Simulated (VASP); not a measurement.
Energy against volume of Ag₂O (cuprite). Level of theory: PBE GGA, VASP's PBE PAW potentials (set 64) (plane waves; VASP).

```json
[
 {"V (Å³/atom)": "17.446", "E (eV/atom)": "-3.55974"},
 {"V (Å³/atom)": "18.003", "E (eV/atom)": "-3.57269"},
 {"V (Å³/atom)": "18.560", "E (eV/atom)": "-3.57681"},
 {"V (Å³/atom)": "19.117", "E (eV/atom)": "-3.57362"},
 {"V (Å³/atom)": "19.673", "E (eV/atom)": "-3.56433"}
]
```

Question: Fit a third-order Birch-Murnaghan equation of state.

Answer: 
The volume per atom comes out as 18.58 Å³/atom. The bulk modulus is 69.7 GPa and the pressure derivative of the bulk modulus is 5.19. The lattice constant a is 4.813 Å.

Measured: a 4.745 Å at 15 K (computed value off by +1.4 %), as given by M. K. Gupta et al., Journal of Applied Physics (2014), arXiv:1311.4701. The calculation is for a static lattice, while the measured a holds thermal and zero-point effects, which are part of the difference.

The compound is Ag2O in the cuprite structure. It was relaxed first, which changed the volume by +5 %.
